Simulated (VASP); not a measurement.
# Au (Fm-3m) in VASP: further runs, part 2 of 2

VASP 6.6.1. Earlier steps stand in the parts before.

## (3) Relaxation of cell and atoms, r2SCAN

POSCAR reads:

```
Au
1.0
    0.0000000000      2.0620134808      2.0620134808
    2.0620134808      0.0000000000      2.0620134808
    2.0620134808      2.0620134808      0.0000000000
Au
1
Direct
    0.0000000000      0.0000000000      0.0000000000
```

INCAR.step1 reads:

```
SYSTEM = Au
PREC = Accurate
ENCUT = 600
ISMEAR = 1
SIGMA = 0.2
LREAL = .FALSE.
LASPH = .TRUE.
NELM = 80
GGA = PE
ALGO = Normal
EDIFF = 1E-4
LWAVE = .TRUE.
LCHARG = .FALSE.
```

INCAR.step2 reads:

```
SYSTEM = Au
PREC = Accurate
ENCUT = 600
EDIFF = 1E-6
ISMEAR = 1
SIGMA = 0.2
LREAL = .FALSE.
LASPH = .TRUE.
NELM = 80
ALGO = Normal
ISIF = 3
LWAVE = .FALSE.
LCHARG = .FALSE.
METAGGA = R2SCAN
LMIXTAU = .TRUE.
IBRION = 2
NSW = 80
EDIFFG = -0.001
ISTART = 1
```

KPOINTS reads:

```
regular mesh
0
G
  20 20 20
  0 0 0
```

Potentials or basis: VASP PAW PBE potentials, release 64 (Au).

The run is started by

```
$ cat potpaw_PBE.64/Au/POTCAR > POTCAR
$ cp INCAR.step1 INCAR
$ mpirun -np 1 vasp_std > vasp.out
$ cp INCAR.step2 INCAR
$ mpirun -np 1 vasp_std > vasp.out
```

OUTCAR:

```text
SYSTEM = Au
   PREC = Accurate
   ENCUT = 600
   EDIFF = 1E-6
   ISMEAR = 1
   LREAL = .FALSE.
   LASPH = .TRUE.
   NELM = 80
   ISIF = 3
   METAGGA = R2SCAN
   IBRION = 2
   NSW = 80
   EDIFFG = -0.001
   ISTART = 1

 ion  position               nearest neighbor table
   1  0.000  0.000  0.000-

  LATTYP: Found a face centered cubic cell.
 ALAT       =     4.1240269616

  Lattice vectors:

 A1 = (   0.0000000000,   2.0620134808,   2.0620134808)
 A2 = (   2.0620134808,   0.0000000000,   2.0620134808)
 A3 = (   2.0620134808,   2.0620134808,   0.0000000000)

Analysis of symmetry for initial positions (statically):
=====================================================================
 Subroutine PRICEL returns:
 Original cell was already a primitive cell.

 Routine SETGRP: Setting up the symmetry group for a
 face centered cubic supercell.

 Subroutine GETGRP returns: Found 48 space group operations
 (whereof 48 operations were pure point group operations)
 out of a pool of 48 trial point group operations.

The static configuration has the point symmetry O_h .

Analysis of symmetry for dynamics (positions and initial velocities):
=====================================================================
 Subroutine PRICEL returns:
 Original cell was already a primitive cell.

 Routine SETGRP: Setting up the symmetry group for a
 face centered cubic supercell.

 Subroutine GETGRP returns: Found 48 space group operations
 (whereof 48 operations were pure point group operations)
 out of a pool of 48 trial point group operations.

The dynamic configuration has the point symmetry O_h .

 Subroutine INISYM returns: Found 48 space group operations
 (whereof 48 operations are pure point group operations),
 and found     1 'primitive' translations

[... 142 lines left out ...]

------------------------ aborting loop because EDIFF is reached ----------------------------------------

  FORCE on cell =-STRESS in cart. coord.  units (eV):
  Direction    XX          YY          ZZ          XY          YZ          ZX
  --------------------------------------------------------------------------------------
  -------------------------------------------------------------------------------------
  Total        0.0451696      0.0451696      0.0451696      0.0000000      0.0000000      0.0000000
  in kB        4.1271681      4.1271681      4.1271681      0.0000000      0.0000000      0.0000000
  external PRESSURE =       4.1271681 kB  Pullay stress =       0.0000000 kB
[... 86 lines left out ...]
  FREE ENERGIE OF THE ION-ELECTRON SYSTEM (eV)
  ---------------------------------------------------
  free  energy   TOTEN  =       -50.5957557667 eV

  energy  without entropy=      -50.5962193508  energy(sigma->0) =      -50.59591029

[... ionic steps 4 to 7 ...]

--------------------------------------- Ionic step        8  -------------------------------------------

 number of electron      11.0000001 magnetization

------------------------ aborting loop because EDIFF is reached ----------------------------------------
[... 65 lines left out ...]
--------------------------------------- Ionic step       10  -------------------------------------------

 number of electron      11.0000001 magnetization

 Free energy of the ion-electron system (eV)
  ---------------------------------------------------
  ext. energy  EPLUGINS =         0.00000000
  ---------------------------------------------------
  free energy    TOTEN  =       -50.59575554 eV

  energy without entropy =      -50.59621924  energy(sigma->0) =      -50.59591010

 E-fermi :   8.7841     XC(G=0): -13.4069

 val. band max:        8.7832142642   @ k =   0.5000   0.1500   0.0500
 cond. band min:       8.8657260488   @ k =   0.5000   0.3000   0.1000
 fundamental gap:      0.0825117846
 Fermi energy:         8.7840557985

 k-point     1 :       0.0000    0.0000    0.0000
  band No.  band energies     occupation
      1      -0.9367      2.00000
      2       4.0369      2.00000
      3       4.0369      2.00000
      4       4.0369      2.00000
      5       5.4866      2.00000
      6       5.4866      2.00000
      7      24.1730      0.00000
      8      28.0737      0.00000
      9      28.0738      0.00000
[... 265 lines left out ...]
 k-point    24 :      -0.3500    0.0500    0.0000
  band No.  band energies     occupation
      1       1.5477      2.00000
      2       4.0984      2.00000
      3       4.1557      2.00000
      4       5.3044      2.00000
      5       6.1356      2.00000
      6       6.7145      2.00000
      7      15.5873      0.00000
      8      24.2425      0.00000
      9      26.5311      0.00000

 [... further k-points ...]

------------------------ aborting loop because EDIFF is reached ----------------------------------------

  FORCE on cell =-STRESS in cart. coord.  units (eV):
  Direction    XX          YY          ZZ          XY          YZ          ZX
  --------------------------------------------------------------------------------------
  -------------------------------------------------------------------------------------
  Total        0.0009299      0.0009299      0.0009299     -0.0000000      0.0000000     -0.0000000
  in kB        0.0847356      0.0847356      0.0847356     -0.0000000      0.0000000     -0.0000000
  external PRESSURE =       0.0847356 kB  Pullay stress =       0.0000000 kB
[... 16 lines left out ...]
  FREE ENERGIE OF THE ION-ELECTRON SYSTEM (eV)
  ---------------------------------------------------
  free  energy   TOTEN  =       -50.5957555366 eV

  energy  without entropy=      -50.5962192371  energy(sigma->0) =      -50.59591010

 reached required accuracy - stopping structural energy minimisation
```

OUTCAR.step1:

```text
SYSTEM = Au
   PREC = Accurate
   ENCUT = 600
   ISMEAR = 1
   LREAL = .FALSE.
   LASPH = .TRUE.
   NELM = 80
[... 504 lines left out ...]
 -----------------------------------------------------------------------------------
      0.00000      0.00000      0.00000         0.000000     -0.000000      0.000000
 -----------------------------------------------------------------------------------
    total drift:                                0.000000     -0.000000      0.000000

  FREE ENERGIE OF THE ION-ELECTRON SYSTEM (eV)
  ---------------------------------------------------
  free  energy   TOTEN  =        -3.2168913861 eV

  energy  without entropy=       -3.2173227030  energy(sigma->0) =       -3.21703516
```

Wall time 8.7 min (1 thread of AMD EPYC 9R45 (Zen 5), shared host); peak memory 0.17 GiB.

What came out:

- Free energy: -50.5958 eV
- Relaxed volume: 17.58 Å³/atom
- Relaxed cell: a = 2.919 Å, b = 2.919 Å, c = 2.919 Å, α = 60.00°, β = 60.00°, γ = 60.00°
- Space group after relaxing (to 0.05 Å): Fm-3m (No. 225)
- Energy gained by relaxing: 0.1 meV/atom
- Ionic steps: 10
- Pressure after relaxing: 0.0 GPa

Final structure:
```
CELL_PARAMETERS angstrom
0.00000 2.06388 2.06388
2.06388 0.00000 2.06388
2.06388 2.06388 0.00000
ATOMIC_POSITIONS crystal
Au 0.00000 0.00000 0.00000
```

Levels at points of the mesh, in eV from the Fermi level:
```csv
k point,band 2,band 3,band 4,band 5,band 6,band 7,band 8,band 9
"(0.00, 0.00, 0.00)",-4.75,-4.75,-4.75,-3.30,-3.30,15.39,19.29,19.29
"(0.50, 0.00, 0.00)",-4.79,-4.79,-2.11,-2.11,-0.62,3.04,14.86,17.70
"(0.50, 0.50, 0.00)",-6.75,-2.17,-1.79,-1.79,1.31,5.78,10.46,10.46
```

Caveat: the PAW data sets were made with another functional, which shifts forces and pressure a little; spin-orbit coupling is left out, which moves the levels of the heavy elements.
